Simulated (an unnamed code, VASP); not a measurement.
# Al10Si2O19 (amorphous 29SiO2-71Al2O3 (mol %)) in two plane-wave programs

Aim: how closely do two programs agree when they are given the same cell, functional and k mesh? Of the first pair: The structure shown is the start of the unnamed-code relaxation below; VASP solves that cell, so the two are compared at the walk's first step.

Main program and level: unnamed code; plane waves, with VASP 6.6.1 beside it; PBE.

### 1. The structure

The cell holds 124 atoms: 8 Si, 40 Al and 76 O. Its edges and angles: a = 11.378 Å, b = 11.378 Å, c = 11.378 Å, α = 90.0°, β = 90.0°, γ = 90.0°. As first built, before any earlier steps moved the atoms or strained the cell (in the runner's words): 124 atoms (8 Si, 40 Al, 76 O) placed at random at 2.84 g/cm^3, melted at 5000 K for 10 ps at fixed volume with the Morse and Coulomb pair potential with partial charges (Pedone, Malavasi, Menziani, Cormack and Segre, J. Phys. Chem. B 110, 11780 (2006)). Quenched from 5000 K to 300 K at 50 K/ps and fixed volume, held 5 ps, then minimised at fixed cell.

### 2. The unnamed code: relaxation, PBE

The unnamed code runs on its default PAW (the set named soft_2) files.

The two programs are compared at the cell with which this relaxation starts, whose forces are those of its first step.

File input.yaml:

```yaml
crystal:
  lattice:
    - [11.3782, 0.0, 0.0]
    - [0.0, 11.3782, 0.0]
    - [0.0, 0.0, 11.3782]
  atoms:
    - { symbol: Si, position: [0.34053, 0.97259, 0.84442] }
    - { symbol: Si, position: [0.92541, 0.30438, 0.17762] }
    - { symbol: Si, position: [0.89913, 0.23286, 0.73818] }
    - { symbol: Si, position: [0.05313, 0.84623, 0.50983] }
    - { symbol: Si, position: [0.34028, 0.19956, 0.4299] }
    - { symbol: Si, position: [0.97123, 0.57813, 0.14323] }
    - { symbol: Si, position: [0.28367, 0.59471, 0.86974] }
    - { symbol: Si, position: [0.27076, 0.15625, 0.16418] }
    - { symbol: Al, position: [0.87348, 0.39448, 0.95098] }
    - { symbol: Al, position: [0.54958, 0.34788, 0.68684] }
    - { symbol: Al, position: [0.86352, 0.98046, 0.18882] }
    - { symbol: Al, position: [0.60869, 0.3094, 0.9523] }
    - { symbol: Al, position: [0.8572, 0.97896, 0.63013] }
    - { symbol: Al, position: [0.67055, 0.79488, 0.55005] }
    - { symbol: Al, position: [0.95662, 0.81917, 0.01138] }
    - { symbol: Al, position: [0.6596, 0.12385, 0.7355] }
    - { symbol: Al, position: [0.92003, 0.11976, 0.97279] }
    - { symbol: Al, position: [0.23063, 0.53372, 0.25839] }
    - { symbol: Al, position: [0.65201, 0.79719, 0.02617] }
    - { symbol: Al, position: [0.4408, 0.94882, 0.12094] }
    - { symbol: Al, position: [0.66389, 0.05316, 0.00819] }
    - { symbol: Al, position: [0.59928, 0.56258, 0.60598] }
    - { symbol: Al, position: [0.34742, 0.77284, 0.26273] }
    - { symbol: Al, position: [0.01358, 0.63015, 0.86495] }
    - { symbol: Al, position: [0.71742, 0.97108, 0.37685] }
    - { symbol: Al, position: [0.06631, 0.91094, 0.81745] }
    - { symbol: Al, position: [0.88786, 0.14797, 0.41716] }
    - { symbol: Al, position: [0.11067, 0.92912, 0.23563] }
    - { symbol: Al, position: [0.23442, 0.80753, 0.03413] }
    - { symbol: Al, position: [0.75747, 0.72182, 0.27213] }
[... 88 atom lines left out ...]
    - { symbol: O, position: [0.09869, 0.57126, 0.1915] }
    - { symbol: O, position: [0.58443, 0.49325, 0.74742] }
    - { symbol: O, position: [0.87914, 0.63583, 0.23158] }
    - { symbol: O, position: [0.36549, 0.1113, 0.84909] }
    - { symbol: O, position: [0.42815, 0.90988, 0.27578] }
    - { symbol: O, position: [0.1712, 0.05537, 0.17394] }
kpoints:
  mp_grid: { grid: [1, 1, 1] }
hamiltonian:
  xc: pbe
scf:
  occupations: { method: fermi_dirac, width: 0.025 }
output:
  forces: true
relax:
  f_tol: 0.04
  max_steps: 250
  cell: {}
```

On the command line:

```sh
$ dft run input.yaml --threads 4 --pin off --max-ram 8192MiB --backend cpu --events-out ev --progress --plain --runs-dir out
```

Numbers of over 12 decimals in the logs are rounded to 6 here.

What it wrote:

```text
Engine: dft, aarch64-unknown-linux-gnu
Pseudopotentials: kind: paw
Pseudopotential: Si, paw, valence charge 4, recommended cutoff 420 eV (normal), Si.paw
Pseudopotential: Al, paw, valence charge 3, recommended cutoff 420 eV (normal), Al.paw
Pseudopotential: O, paw, valence charge 6, recommended cutoff 420 eV (normal), O.paw
Functional definition: PBE
  parameter kappa = 0.804
  parameter beta = 0.066725
  exchange = pbe_x(kappa = kappa, mu = beta*pi^2/3)
  correlation = pbe_c(beta = beta)
Crystal: 124 atoms, lattice volume = 1473.061 Å³
Basis set: ecut = 420 eV, 28671 PW (Γ), exchange–correlation on 160×160×160 points (8 copies of the dense FFT grid, shifted against one another)
Bands: 428, of which v1, the nominal top of the filled ones, is band 304 counted from 1 (303 counted from 0)
Symmetry: 1 space group operations
Space group: P1 (ITA 1), of the structure as read, at distance tolerance 1.1e-4 Å
k-points: 1
Non-local potential: Si, projectors of the file, l = 0: 2, l = 1: 2, l = 2: 2
Non-local potential: Al, projectors of the file, l = 0: 2, l = 1: 2, l = 2: 1
Non-local potential: O, projectors of the file, l = 0: 2, l = 1: 2, l = 2: 1
PAW form: soft (Blöchl's): semilocal exchange-correlation on the pseudo side does not see the compensation charge
PAW one-centre angular grid: Si, 110 points (default); XC on 64 Gauss nodes
PAW one-centre angular grid: Al, 110 points (default); XC on 64 Gauss nodes
PAW one-centre angular grid: O, 110 points (default); XC on 64 Gauss nodes
Initial density: superposition of atomic densities (neutral atoms: chi_scale 0, normalization atom), corrected by the library's trained network
Initial wavefunctions: pseudopotential atomic-orbital guess
Functional: x = pbe(κ = 0.804, μ = 0.219515), c = pbe(β = 0.066725)
SCF iter   1: F=—  HF=-69863.530330 eV  |F-HF|=—  |Δ(HF+E_count)|=         —  Δρ=2.52e-3  dr2=1.76e-1  ethr=1.77e-3  ⟨swp⟩=6.0  Hψ=1922  notcnv=0  defer=53
preconditioner: auto → Resta (q_TF=auto, 2.354 Å⁻¹)  ε∞=3.4  [insulator: Δε(μ)=3.130 eV  Ē_g=15.558 eV  σ=0.025 eV  W_gap=1.00  n_scr=340 (ndim 8)  ℏωp=23.9 eV  f_vac=0.076  D(μ)=0.00/eV (n_scr^D=0)  ε∞_Penn≈3.4]
SCF iter   2: F=—  HF=-69863.507419 eV  |F-HF|=—  |Δ(HF+E_count)|=   2.29e-2  Δρ=1.42e-3  dr2=4.46e-2  ethr=2.90e-5  ⟨swp⟩=2.0  Hψ=737  notcnv=0  defer=116
SCF iter   3: F=—  HF=-69863.506486 eV  |F-HF|=—  |Δ(HF+E_count)|=   9.32e-4  Δρ=6.87e-4  dr2=1.17e-2  ethr=7.34e-6  ⟨swp⟩=2.0  Hψ=556  notcnv=0  defer=116
SCF iter   4: F=—  HF=-69863.505085 eV  |F-HF|=—  |Δ(HF+E_count)|=   1.40e-3  Δρ=2.19e-4  dr2=8.68e-4  ethr=1.92e-6  ⟨swp⟩=2.0  Hψ=555  notcnv=0  defer=116
SCF iter   5: F=—  HF=-69863.505210 eV  |F-HF|=—  |Δ(HF+E_count)|=   1.25e-4  Δρ=1.53e-4  dr2=2.86e-4  ethr=1.43e-7  ⟨swp⟩=2.0  Hψ=578  notcnv=0  defer=116
SCF iter   6: F=—  HF=-69863.505188 eV  |F-HF|=—  |Δ(HF+E_count)|=   2.16e-5  Δρ=4.39e-5  dr2=3.02e-5  ethr=4.70e-8  ⟨swp⟩=2.0  Hψ=578  notcnv=0  defer=116
SCF iter   7: F=—  HF=-69863.504759 eV  |F-HF|=—  |Δ(HF+E_count)|=   4.30e-4  Δρ=1.53e-5  dr2=4.01e-6  ethr=4.97e-9  ⟨swp⟩=2.0  Hψ=732  notcnv=0  defer=116
SCF iter   8: F=—  HF=-69863.504762 eV  |F-HF|=—  |Δ(HF+E_count)|=   3.34e-6  Δρ=1.19e-5  dr2=1.67e-6  ethr=6.59e-10  ⟨swp⟩=2.0  Hψ=615  notcnv=0  defer=116
SCF iter   9: F=—  HF=-69863.504762 eV  |F-HF|=—  |Δ(HF+E_count)|=   1.19e-7  Δρ=2.92e-6  dr2=1.20e-7  ethr=2.74e-10  ⟨swp⟩=2.0  Hψ=615  notcnv=0  defer=116
SCF iter  10: F=-69863.504762 eV  HF=-69863.504762 eV  |F-HF|=1.13e-8  |Δ(HF+E_count)|=   5.86e-8  Δρ=9.70e-7  dr2=1.64e-8  ethr=1.64e-11  ⟨swp⟩=4.0  Hψ=1183  notcnv=0
SCF 1 converged in 10 iterations: F = -69863.504762 eV  dr2 = 1.64e-8
  greatest PAW one-centre occupation: 0.867 electrons in one spin orbital (limit 2), on the O atom at site 52 (counted from 0), in its partial waves of l = 0
relax step   1: F+E_penalty+E_count = -69863.50476223 eV  Δ(F+E_penalty+E_count) = +0.000e0 eV  max|allowed force component| = 1.774e0 eV/Å  Δτ_max = 0.0000 Å  P = +3.780 GPa  Ω = 1473.061 Å³  (10 SCF iters, dr2 threshold 1.00e-7 eV, accepted)
Crystal: 124 atoms, lattice volume = 1480.271 Å³
Basis set: ecut = 420 eV, 28875 PW (Γ), exchange–correlation on 160×160×160 points (8 copies of the dense FFT grid, shifted against one another)
Initial density: handed on by an earlier stage of this run
Initial wavefunctions: those handed on with the density
iter 1 solved again at ethr=5.39e-5 eV; its pass at ethr=3.10e-3 eV (dr2=3.28e-1 eV) is discarded
SCF iter   1: F=—  HF=-69865.088682 eV  |F-HF|=—  |Δ(HF+E_count)|=         —  Δρ=4.74e-3  dr2=3.29e-1  ethr=5.39e-5  ⟨swp⟩=11.0  Hψ=1973  notcnv=0  defer=2
preconditioner: auto → Resta (q_TF=auto, 2.352 Å⁻¹)  ε∞=3.4  [insulator: Δε(μ)=3.028 eV  Ē_g=15.485 eV  σ=0.025 eV  W_gap=1.00  n_scr=338 (ndim 8)  ℏωp=23.8 eV  f_vac=0.078  D(μ)=0.00/eV (n_scr^D=0)  ε∞_Penn≈3.4]
[...]
- { symbol: Al, position: [0.230614, 0.519125, 0.263657] }
    - { symbol: Al, position: [0.650606, 0.799502, 0.024860] }
    - { symbol: Al, position: [0.432267, 0.961212, 0.105358] }
    - { symbol: Al, position: [0.660670, 0.068155, 0.0028701] }
    - { symbol: Al, position: [0.608283, 0.562942, 0.599094] }
    - { symbol: Al, position: [0.350642, 0.774643, 0.267054] }
    - { symbol: Al, position: [0.053803, 0.645107, 0.905082] }
    - { symbol: Al, position: [0.727725, 0.973622, 0.375568] }
    - { symbol: Al, position: [0.074730, 0.905628, 0.810687] }
    - { symbol: Al, position: [0.891041, 0.152387, 0.417027] }
    - { symbol: Al, position: [0.109011, 0.931903, 0.238639] }
    - { symbol: Al, position: [0.252555, 0.780402, 0.040395] }
    - { symbol: Al, position: [0.735026, 0.715332, 0.272150] }
    - { symbol: Al, position: [0.357668, 0.658948, 0.481994] }
    - { symbol: Al, position: [0.884627, 0.621055, 0.490968] }
    - { symbol: Al, position: [0.884899, 0.522025, 0.725850] }
    - { symbol: Al, position: [0.122911, 0.211614, 0.593921] }
    - { symbol: Al, position: [0.490143, 0.579963, 0.137015] }
    - { symbol: Al, position: [0.517583, 0.437272, 0.392275] }
    - { symbol: Al, position: [0.650603, 0.551570, 0.880566] }
    - { symbol: Al, position: [0.792432, 0.392618, 0.522874] }
    - { symbol: Al, position: [0.053256, 0.375679, 0.426196] }
    - { symbol: Al, position: [0.282416, 0.409839, 0.552042] }
    - { symbol: Al, position: [0.136573, 0.625431, 0.629055] }
    - { symbol: Al, position: [0.613088, 0.195715, 0.449201] }
    - { symbol: Al, position: [0.802749, 0.769740, 0.817893] }
    - { symbol: Al, position: [0.660607, 0.232702, 0.223996] }
    - { symbol: Al, position: [0.493724, 0.748060, 0.779947] }
    - { symbol: Al, position: [0.403071, 0.256370, 0.827838] }
    - { symbol: Al, position: [0.312164, 0.379588, 0.036395] }
    - { symbol: Al, position: [0.466567, 0.940914, 0.409257] }
    - { symbol: O, position: [0.576064, 0.716280, 0.644677] }
    - { symbol: O, position: [0.212010, 0.631948, 0.987696] }
    - { symbol: O, position: [0.969388, 0.493716, 0.864707] }
    - { symbol: O, position: [0.772917, 0.246926, 0.462287] }
    - { symbol: O, position: [0.019708, 0.323919, 0.280936] }
    - { symbol: O, position: [0.724621, 0.703378, 0.434717] }
    - { symbol: O, position: [0.568693, 0.297905, 0.331387] }
    - { symbol: O, position: [0.878172, 0.241325, 0.868232] }
    - { symbol: O, position: [0.977592, -0.00408305, 0.904597] }
    - { symbol: O, position: [0.606499, 0.721732, 0.891078] }
    - { symbol: O, position: [0.304865, 0.638576, 0.335032] }
    - { symbol: O, position: [0.591847, 0.193288, 0.608615] }
    - { symbol: O, position: [0.808475, 0.057194, 0.057810] }
    - { symbol: O, position: [0.398625, 0.717412, 0.121051] }
    - { symbol: O, position: [0.914294, 0.463750, 0.444472] }
    - { symbol: O, position: [0.761501, 0.878017, 0.258581] }
    - { symbol: O, position: [0.137990, 0.367607, 0.591094] }
    - { symbol: O, position: [0.963390, 0.772458, 0.824704] }
    - { symbol: O, position: [0.661802, 0.042503, 0.853965] }
    - { symbol: O, position: [0.376818, 0.101674, 0.122005] }
    - { symbol: O, position: [0.386398, 0.645148, 0.819207] }
    - { symbol: O, position: [0.641619, 0.701638, 0.145507] }
    - { symbol: O, position: [0.985890, 0.590048, 0.625182] }
    - { symbol: O, position: [0.656505, 0.100076, 0.319504] }
[...]
- { symbol: O, position: [0.941065, 0.766291, 0.474164] }
    - { symbol: O, position: [0.787881, 0.313679, 0.220793] }
    - { symbol: O, position: [0.094227, 0.574331, 0.214098] }
    - { symbol: O, position: [0.585956, 0.491869, 0.740457] }
    - { symbol: O, position: [0.869607, 0.640783, 0.254338] }
    - { symbol: O, position: [0.372150, 0.107037, 0.835526] }
    - { symbol: O, position: [0.442872, 0.908520, 0.256217] }
    - { symbol: O, position: [0.145763, 0.065398, 0.172093] }
```

Wall time 7.3 min (4 threads of Arm Neoverse V2, shared host); peak memory 2 GiB.

In the SCF lines HF is the Harris–Foulkes energy and dr2 the Hartree energy of the density residual, in eV; the loop may stop once dr2 is under the threshold and the program's other checks hold. Hψ counts applications of the Hamiltonian.

### 3. VASP: single point, PBE, start cell, pair 1

The same cell, functional, mesh and smearing now go to VASP, with its own data sets.

Lines of VASP's logs that name or quote its potential files are left out.

File INCAR:

```
SYSTEM = Al10Si2O19
PREC = Accurate
ENCUT = 520
EDIFF = 1E-06
NELM = 120
ISMEAR = -1
SIGMA = 0.025
LREAL = Auto
ALGO = Normal
GGA = PE
NBANDS = 400
LORBIT = 11
LWAVE = .FALSE.
LCHARG = .FALSE.
ISIF = 2
LASPH = .TRUE.
GGA_COMPAT = .FALSE.
EFERMI = MIDGAP
NCORE = 4
```

File POSCAR:

```
Al10Si2O19
1.0
   11.3782000000      0.0000000000      0.0000000000
    0.0000000000     11.3782000000      0.0000000000
    0.0000000000      0.0000000000     11.3782000000
Si Al O
8 40 76
Direct
    0.3405283788      0.9725879313      0.8444217890
    0.9254099946      0.3043803062      0.1776203617
    0.8991316728      0.2328575697      0.7381835440
    0.0531279113      0.8462322687      0.5098258072
    0.3402822942      0.1995570477      0.4299010388
    0.9712256772      0.5781318662      0.1432300364
    0.2836740433      0.5947074230      0.8697421385
    0.2707633896      0.1562461549      0.1641823839
    0.8734773514      0.3944824313      0.9509764286
    0.5495772618      0.3478757624      0.6868397462
    0.8635197131      0.9804626391      0.1888172119
    0.6086903025      0.3093986747      0.9523035278
    0.8572006117      0.9789597652      0.6301260305
    0.6705542177      0.7948796822      0.5500518535
    0.9566187973      0.8191717495      0.0113814136
    0.6596034522      0.1238508727      0.7355029794
    0.9200312879      0.1197641103      0.9727900722
    0.2306340194      0.5337223814      0.2583888489
    0.6520099840      0.7971911199      0.0261728569
    0.4407990719      0.9488231882      0.1209418010
    0.6638923556      0.0531630662      0.0081911023
    0.5992775659      0.5625758029      0.6059833717
    0.3474187481      0.7728375314      0.2627304846
    0.0135785977      0.6301523967      0.8649522772
    0.7174157600      0.9710762687      0.3768522262
    0.0663110158      0.9109437345      0.8174491572
    0.8878557241      0.1479671653      0.4171573711
    0.1106677682      0.9291188413      0.2356260217
    0.2344219648      0.8075266738      0.0341266633
    0.7574660315      0.7218189169      0.2721344325
[... 88 atom lines left out ...]
    0.0986887205      0.5712590744      0.1914977764
    0.5844333902      0.4932502505      0.7474205059
    0.8791372976      0.6358299204      0.2315832030
    0.3654883901      0.1113005572      0.8490886080
    0.4281520803      0.9098802974      0.2757817581
    0.1711957955      0.0553690390      0.1739378812
```

File KPOINTS:

```
Automatic mesh
0
Gamma
1 1 1
0 0 0
```

Potentials, in the order of the species: Si, Al and O (PBE family, release 64).

On the command line:

```sh
$ mpirun -np 16 vasp_gam
```

What it wrote:

```text
[banner, memory and clock lines left out]
running   16 mpi-ranks, on    1 nodes
[...]
LDA part: xc-table for (Slater+PW92), standard interpolation
 POSCAR, INCAR and KPOINTS ok, starting setup
[...]
entering main loop
       N       E                     dE             d eps       ncg     rms          rms(c)
DAV:   1     0.519321590664E+04    0.51932E+04   -0.35604E+05   808   0.149E+03
DAV:   2    -0.588098103111E+03   -0.57813E+04   -0.55589E+04   976   0.358E+02
DAV:   3    -0.104468353436E+04   -0.45659E+03   -0.45306E+03   952   0.106E+02
DAV:   4    -0.105312588782E+04   -0.84424E+01   -0.84086E+01   944   0.158E+01
[...]
DAV:  17    -0.912544483544E+03    0.11114E-05   -0.63913E-05   952   0.196E-02    0.169E-02
DAV:  18    -0.912544479934E+03    0.36100E-05   -0.31590E-05   952   0.144E-02    0.738E-03
DAV:  19    -0.912544480236E+03   -0.30226E-06   -0.84307E-06   912   0.617E-03
   1 F= -.91254448E+03 E0= -.91254448E+03  d E =0.000000E+00
```

Parts of OUTCAR (step 3):

```text
  Total       48.5303724     27.8197958     28.3531754     -5.1996749      6.0479313      5.9674923
  in kB       52.7841480     30.2582516     30.8383830     -5.6554359      6.5780435      6.4905539
  external PRESSURE =      37.9602609 kB  Pullay stress =       0.0000000 kB

 POSITION                                       TOTAL-FORCE (eV/Angst)
 -----------------------------------------------------------------------------------
      3.87460     11.06630      9.60800        -0.550056     -0.689671      1.166398
     10.52950      3.46330      2.02100        -1.473293      0.817792     -0.554465
     10.23050      2.64950      8.39920        -0.546429      0.413490     -0.873444
      0.60450      9.62860      5.80090        -1.300409     -0.820502     -0.555286
      3.87180      2.27060      4.89150        -0.706323      0.282774     -0.520361
     11.05080      6.57810      1.62970        -0.496478     -0.267002     -0.223575
[...]
8.74350      9.72450      7.65040        -0.526027     -0.064268      0.050710
     11.12860     10.12840      1.70630         0.700843     -0.390854      0.133932
      3.26380      5.23550     10.32460        -0.207034     -1.757067     -0.147200
      6.66580     10.62080      0.73860         0.038579      0.003872      0.263996
      7.19060      2.25440      0.69620        -0.392904      0.112074      0.639684
      9.63770      4.02390      7.67100        -0.325835      0.825354      0.024156
      4.61920      3.64380      8.10670        -1.405642      0.286012     -0.949009
[...]
-----------------------------------------------------------------------------------
    total drift:                               -0.007840     -0.015132      0.045101

  FREE ENERGIE OF THE ION-ELECTRON SYSTEM (eV)
  ---------------------------------------------------
  free  energy   TOTEN  =      -912.5444802362 eV

  energy  without entropy=     -912.5444802362  energy(sigma->0) =     -912.54448024

[... 3 further parts left out ...]
[key lines of the parts left out:]
E-fermi :   4.9974
```

The run ends at a pressure of 3.80 GPa, with forces up to 2.1 eV/Å.

### 4. Side by side

Known differences besides the potentials themselves: the cutoff is 420 eV in the unnamed code and 520 eV in VASP (PREC = Accurate, projectors in real space). Total energies have different zeros and are not compared.

Forces on 8 of the 124 atoms, those with the largest forces and the largest differences (eV/Å; atoms numbered as in POSCAR):

```csv
atom,"unnamed code x, y, z","VASP x, y, z"
Si2,"-1.499, 0.790, -0.554","-1.473, 0.818, -0.554"
Si8,"0.962, -1.386, 0.559","0.938, -1.359, 0.577"
O53,"1.492, 0.090, 1.083","1.516, 0.107, 1.136"
O80,"-0.219, -1.692, -0.171","-0.207, -1.757, -0.147"
O95,"1.208, -0.289, -1.167","1.212, -0.314, -1.206"
O108,"1.670, -0.046, 0.664","1.701, -0.073, 0.682"
O115,"1.774, -0.596, 0.876","1.850, -0.609, 0.855"
O119,"0.938, 0.041, 0.351","1.017, 0.025, 0.382"
```

The forces differ by 18 meV/Å r.m.s., which is 3.5 % of the r.m.s. force of 0.534 eV/Å (both taken over all components).

### 5. The unnamed code: relaxation, PBE

This run makes the geometry at which the two programs are then compared. The cell compared in this pair holds 1447.40 Å³, against 1473.06 Å³ for the pair before.

The structure compared here is the end of the unnamed-code relaxation.

This is the run of step 2 again, met here at its other cell.

(Continued in part 2 of 2.)

[Lines on the potential files, build, host, timing and source positions are cut from VASP's logs without a mark.]

[Logs are printed without paths, hosts, clocks, repeated set-up lines and the standing remarks that a program may print on its own settings, such as how far it seeks lower states.]

[Hosts, paths, dates, database ids (printed as entryN), source tags and the programs' standing remarks are cut or masked in the printed files.]

[VASP runs that did not converge can be left out without a line of their own.]
